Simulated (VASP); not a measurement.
# Ba3Na (R-3m) in VASP: single point with PBEsol

Aim: the single point of Ba3Na with PBEsol.

Program: VASP 6.6.1. These are calculated values, not measurements. Logs are shortened: lines on timing, memory, paths and dates and some standing lists are left out, and cuts for length are marked.

## 1. The cell of the first run

It takes space group R-3m (No. 166, trigonal). The conventional cell has a = 8.854 Å, b = 8.854 Å, c = 9.549 Å, α = 90.00°, β = 90.00°, γ = 120.00°. Na (site symmetry -3m) has 12 Ba at 4.08 to 4.43 Å within 5.4 Å. Within 5.4 Å of Ba (site symmetry 2/m) lie 4 Na at 4.08 to 4.43 Å and 8 Ba at 4.08 to 4.43 Å.

## 2. Single point, PBEsol (strained)

INCAR

```
SYSTEM = Ba3Na
PREC     = Accurate       ! precision mode
ENCUT    = 520            ! plane-wave cutoff, eV
EDIFF    = 1E-6           ! SCF threshold, eV
ISMEAR   = 0              ! smearing method
SIGMA    = 0.1            ! smearing width, eV
LREAL    = .False.        ! projectors in reciprocal space
LASPH    = .True.         ! aspherical terms in the spheres
NELM     = 100            ! most SCF steps
ALGO     = Fast           ! electronic algorithm
ISIF     = 2              ! what is computed and relaxed
LWAVE    = .False.        ! write WAVECAR
LCHARG   = .False.        ! write CHGCAR
GGA      = PS             ! functional
NBANDS   = 26             ! bands
```

KPOINTS

```
Automatic mesh
0
Gamma
  6 6 6
  0 0 0
```

POSCAR

```
Ba3Na
1.0
    6.0115172163      0.2493034832      0.2493034832
    0.2493034832      6.0115172163     -0.2493034832
    0.2493034832     -0.2493034832      6.0115172163
Na Ba
1 3
Direct
    0.0000000000      0.0000000000      0.0000000000
    0.0000000000      0.5000000000      0.5000000000
    0.5000000000      0.0000000000      0.5000000000
    0.5000000000      0.5000000000      0.0000000000
```

Potentials or basis: VASP PAW PBE potentials, release 64 (Na_pv, Ba_sv).

Started as:

```console
$ cat potpaw_PBE.64/Na_pv/POTCAR potpaw_PBE.64/Ba_sv/POTCAR > POTCAR
$ mpirun -np 1 vasp_std > vasp.out
```

OUTCAR:

```text
SYSTEM = Ba3Na
   PREC = Accurate
   ENCUT = 520
   EDIFF = 1E-6
   ISMEAR = 0
   LREAL = .False.
   LASPH = .True.
   NELM = 100
   ISIF = 2
   GGA = PS

 ion  position               nearest neighbor table
   1  0.000  0.000  0.000-
   2  0.000  0.500  0.500-   4 4.08   3 4.08   3 4.08   4 4.08   3 4.43   4 4.43   4 4.43   3 4.43

   3  0.500  0.000  0.500-   4 4.08   2 4.08   4 4.08   2 4.08   4 4.43   4 4.43   2 4.43   2 4.43

   4  0.500  0.500  0.000-   3 4.08   2 4.08   3 4.08   2 4.08   3 4.43   2 4.43   3 4.43   2 4.43

  LATTYP: Found a trigonal (rhomboedric) cell.
 ALAT       =     6.0218471996
 COS(alpha) =    -0.0809436885

  Lattice vectors:

 A1 = (   0.2493034832,   6.0115172163,  -0.2493034832)
 A2 = (  -6.0115172163,  -0.2493034832,  -0.2493034832)
 A3 = (   0.2493034832,  -0.2493034832,   6.0115172163)

Analysis of symmetry for initial positions (statically):
=====================================================================
 Subroutine PRICEL returns:
 Original cell was already a primitive cell.

 Routine SETGRP: Setting up the symmetry group for a
 trigonal (rhombohedral) supercell.

 Subroutine GETGRP returns: Found 12 space group operations
 (whereof 12 operations were pure point group operations)
 out of a pool of 12 trial point group operations.

The static configuration has the point symmetry D_3d.

Analysis of symmetry for dynamics (positions and initial velocities):
=====================================================================
 Subroutine PRICEL returns:
 Original cell was already a primitive cell.

 Routine SETGRP: Setting up the symmetry group for a
 trigonal (rhombohedral) supercell.

 Subroutine GETGRP returns: Found 12 space group operations
 (whereof 12 operations were pure point group operations)
 out of a pool of 12 trial point group operations.

The dynamic configuration has the point symmetry D_3d.

 Subroutine INISYM returns: Found 12 space group operations
 (whereof 12 operations are pure point group operations),
 and found     1 'primitive' translations

----------------------------------------------------------------------------------------

                                     Primitive cell

  volume of cell :     216.0944

  direct lattice vectors                    reciprocal lattice vectors
     6.011517216  0.249303483  0.249303483     0.166946445 -0.007222976 -0.007222976
     0.249303483  6.011517216 -0.249303483    -0.007222976  0.166946445  0.007222976
     0.249303483 -0.249303483  6.011517216    -0.007222976  0.007222976  0.166946445

  length of vectors
     6.021847200  6.021847200  6.021847200     0.167258656  0.167258656  0.167258656

  position of ions in fractional coordinates (direct lattice)
     0.000000000  0.000000000  0.000000000
     0.000000000  0.500000000  0.500000000
     0.500000000  1.000000000  0.500000000
     0.500000000  0.500000000  0.000000000

  ion indices of the primitive-cell ions
   primitive index   ion index
                 1           1
                 2           2
                 3           3
                 4           4

----------------------------------------------------------------------------------------

 KPOINTS: Automatic mesh

Automatic generation of k-mesh.
 Grid dimensions read from file:
 generate k-points for:    6    6    6

 Generating k-lattice:

  Cartesian coordinates                     Fractional coordinates (reciprocal lattice)
     0.027824407 -0.001203829 -0.001203829     0.166666667 -0.000000000 -0.000000000
    -0.001203829  0.027824407  0.001203829    -0.000000000  0.166666667  0.000000000
    -0.001203829  0.001203829  0.027824407    -0.000000000  0.000000000  0.166666667

  Length of vectors
     0.027876443  0.027876443  0.027876443

  Shift w.r.t. Gamma in fractional coordinates (k-lattice)
     0.000000000  0.000000000  0.000000000

 Subroutine IBZKPT returns following result:
 ===========================================

 Found     32 irreducible k-points:

 Following reciprocal coordinates:
            Coordinates               Weight
  0.000000  0.000000  0.000000      1.000000
  0.166667 -0.000000 -0.000000      6.000000
  0.333333 -0.000000 -0.000000      6.000000
  0.500000 -0.000000 -0.000000      3.000000
  0.166667  0.166667  0.000000      6.000000
  0.333333  0.166667 -0.000000     12.000000
[... 16 lines left out ...]
  0.166667  0.500000  0.166667      6.000000
  0.333333  0.500000  0.166667     12.000000
 [... further k-points ...]
   k-points           NKPTS =     32   k-points in BZ     NKDIM =     32   number of bands    NBANDS=     26
   number of dos      NEDOS =    301   number of ions     NIONS =      4
   total plane-waves  NPLWV = 110592
   dimension x,y,z NGX =    48 NGY =   48 NGZ =   48
   dimension x,y,z NGXF=    96 NGYF=   96 NGZF=   96
   ions per type =               1   3
   NGX,Y,Z   is equivalent  to a cutoff of  13.25, 13.25, 13.25 a.u.
   NGXF,Y,Z  is equivalent  to a cutoff of  26.50, 26.50, 26.50 a.u.
 SYSTEM =  Ba3Na
   PREC   = accura    normal or accurate (medium, high low for compatibility)
   ISTART =      0    job   : 0-new  1-cont  2-samecut
   ICHARG =      2    charge: 1-file 2-atom 10-const
   ISPIN  =      1    spin polarized calculation?
   LNONCOLLINEAR =      F non collinear calculations
   LSORBIT =      F    spin-orbit coupling
   LASPH  =      T    aspherical Exc in radial PAW
   ENCUT  =  520.0 eV  38.22 Ry    6.18 a.u.  11.20 11.20 11.20*2*pi/ulx,y,z
   NELM   =    100;   NELMIN=  2; NELMDL= -5     # of ELM steps
   EDIFF  = 0.1E-05   stopping-criterion for ELM
   LREAL  =      F    real-space projection
   EDIFFG = 0.1E-04   stopping-criterion for IOM
   NSW    =      0    number of steps for IOM
   IBRION =     -1    ionic relax: 0-MD 1-quasi-New 2-CG
   NFREE  =      0    steps in history (QN), initial steepest desc. (CG)
   ISIF   =      2    stress and relaxation
   ISYM   =      2    0-nonsym 1-usesym 2-fastsym
   POTIM  = 0.5000    time-step for ionic-motion
   TEBEG  =    0.0;   TEEND  =   0.0 temperature during run
   PSTRESS=    0.0 pullay stress
   NELECT =      37.0000    total number of electrons
   NUPDOWN=      -1.0000    fix difference up-down
   EMIN   =  10.00;   EMAX   =-10.00  energy-range for DOS
   EFERMI =   0.00;   METHOD = LEGACY
   ISMEAR =     0;   SIGMA  =   0.10  broadening in eV -4-tet -1-fermi 0-gaus
   EFERMI_NEDOS =   21; number of points for ismear=-14 and -15
   IALGO  =     68    algorithm
   IMIX   =      4    mixing-type and parameters
     AMIX     =   0.40;   BMIX     =  1.00
     AMIX_MAG =   1.60;   BMIX_MAG =  1.00
  volume/ion in A,a.u.               =      54.02       364.57
  Fermi-wavevector in a.u.,A,eV,Ry     =   0.909064  1.717881 11.243808  0.826397
  Thomas-Fermi vector in A             =   2.033064
   LORBIT       =      0    0 simple, 1 ext, 2 COOP (PROOUT), +10 PAW based schemes
   GGA     = PS    functional components
   LHFCALC =     F    Hartree Fock is set to
   AEXX    =    0.0000 exact exchange contribution
   IVDW    =     0    specifies the selected vdW correction
   LEPSILON=     F    determine dielectric tensor
   LRPA    =     F    only Hartree local field effects (RPA)
 non-spin polarized calculation
 RMM-DIIS sequential band-by-band and
 Gauss-broadening in eV      SIGMA  =   0.10
  energy-cutoff  :      520.00
  volume of cell :      216.09
 maximum number of plane-waves:      5862
 NGX is ok and might be reduce to    48
   NGX = 23   NGY = 23   NGZ = 23

 number of electron      36.9999990 magnetization

 Free energy of the ion-electron system (eV)
  ---------------------------------------------------
  ext. energy  EPLUGINS =         0.00000000
  ---------------------------------------------------
  free energy    TOTEN  =        -7.51355746 eV

  energy without entropy =       -7.48413809  energy(sigma->0) =       -7.49884778

 E-fermi :   1.5175     XC(G=0):  -7.4761

 val. band max:        1.5169676286   @ k =   0.3333   0.5000   0.1667
 cond. band min:       1.5288625197   @ k =   0.3333  -0.3333   0.1667
 fundamental gap:      0.0118948910
 Fermi energy:         1.5175301978

 k-point     1 :       0.0000    0.0000    0.0000
  band No.  band energies     occupation
      1     -27.4416      2.00000
      2     -27.3580      2.00000
      3     -27.3580      2.00000
      4     -22.7993      2.00000
      5     -22.7718      2.00000
      6     -22.7718      2.00000
[... 18 lines left out ...]
     25       3.6739      0.00000
     26       3.8738      0.00000

 k-point     2 :       0.1667   -0.0000   -0.0000
  band No.  band energies     occupation
      1     -27.4367      2.00000
      2     -27.3630      2.00000
      3     -27.3580      2.00000
      4     -22.7993      2.00000
      5     -22.7718      2.00000
      6     -22.7718      2.00000
[... 18 lines left out ...]
     25       3.4936      0.00000
     26       3.8623      0.00000

 k-point     3 :       0.3333   -0.0000   -0.0000
  band No.  band energies     occupation
      1     -27.4240      2.00000
      2     -27.3757      2.00000
      3     -27.3579      2.00000
      4     -22.7993      2.00000
      5     -22.7718      2.00000
      6     -22.7718      2.00000
[... 18 lines left out ...]
     25       3.2494      0.00000
     26       3.5711      0.00000

 k-point     4 :       0.5000   -0.0000   -0.0000
  band No.  band energies     occupation
      1     -27.4138      2.00000
      2     -27.3860      2.00000
      3     -27.3579      2.00000
      4     -22.7993      2.00000
      5     -22.7718      2.00000
      6     -22.7718      2.00000
[... 18 lines left out ...]
     25       3.3254      0.00000
     26       3.4349      0.00000
[... 496 lines left out ...]
      1     -27.3938      2.00000
      2     -27.3885      2.00000
      3     -27.3751      2.00000
      4     -22.7993      2.00000
      5     -22.7718      2.00000
      6     -22.7718      2.00000
[... 18 lines left out ...]
     25       3.1112      0.00000
     26       3.8909      0.00000

 k-point    23 :       0.1667    0.5000    0.1667
  band No.  band energies     occupation
      1     -27.4100      2.00000
      2     -27.3889      2.00000
      3     -27.3585      2.00000
      4     -22.7993      2.00000
      5     -22.7718      2.00000
      6     -22.7718      2.00000
[... 18 lines left out ...]
     25       2.8138      0.00000
     26       3.8028      0.00000

 k-point    24 :       0.3333    0.5000    0.1667
  band No.  band energies     occupation
      1     -27.4042      2.00000
      2     -27.3914      2.00000
      3     -27.3615      2.00000
      4     -22.7993      2.00000
      5     -22.7718      2.00000
      6     -22.7718      2.00000
[... 18 lines left out ...]
     25       2.9803      0.00000
     26       3.8213      0.00000

 [... further k-points ...]
[... 5 lines left out ...]
  --------------------------------------------------------------------------------------
  -------------------------------------------------------------------------------------
  Total        0.1140290      0.1140290      0.1140290     -0.7074799      0.7074799     -0.7074799
  in kB        0.8454397      0.8454397      0.8454397     -5.2454320      5.2454320     -5.2454320
  external PRESSURE =       0.8454397 kB  Pullay stress =       0.0000000 kB

 VOLUME and BASIS-vectors are now :
 -----------------------------------------------------------------------------
  energy-cutoff  :      520.00
  volume of cell :      216.09
      direct lattice vectors                 reciprocal lattice vectors
     6.011517216  0.249303483  0.249303483     0.166946445 -0.007222976 -0.007222976
     0.249303483  6.011517216 -0.249303483    -0.007222976  0.166946445  0.007222976
     0.249303483 -0.249303483  6.011517216    -0.007222976  0.007222976  0.166946445

 POSITION                                       TOTAL-FORCE (eV/Angst)
 -----------------------------------------------------------------------------------
      0.00000      0.00000      0.00000         0.000000     -0.000000      0.000000
      0.24930      2.88111      2.88111         0.000000      0.000000     -0.000000
      3.13041      0.00000      3.13041        -0.000000     -0.000000      0.000000
      3.13041      3.13041      0.00000         0.000000      0.000000      0.000000
 -----------------------------------------------------------------------------------
    total drift:                               -0.000000     -0.000000     -0.000000

  FREE ENERGIE OF THE ION-ELECTRON SYSTEM (eV)
  ---------------------------------------------------
  free  energy   TOTEN  =        -7.5135574622 eV

  energy  without entropy=       -7.4841380922  energy(sigma->0) =       -7.49884778
```

It took 2.5 min on 1 thread of Intel Xeon 6975P-C (Granite Rapids), shared host; peak memory 0.41 GiB.

Results:

* Free energy: -7.5136 eV
* Pressure: 0.1 GPa
* Band gap on the k mesh: zero (an odd number of electrons rules out a gap without spin polarisation)

Stress tensor (GPa, compression positive):
```
 0.08 -0.52 -0.52
-0.52  0.08  0.52
-0.52  0.52  0.08
```

Caveat: the cell differs from its parent crystal (strained); the PAW data sets were made with another functional, which shifts forces and pressure a little; spin-orbit coupling is left out, which moves the levels of the heavy elements.
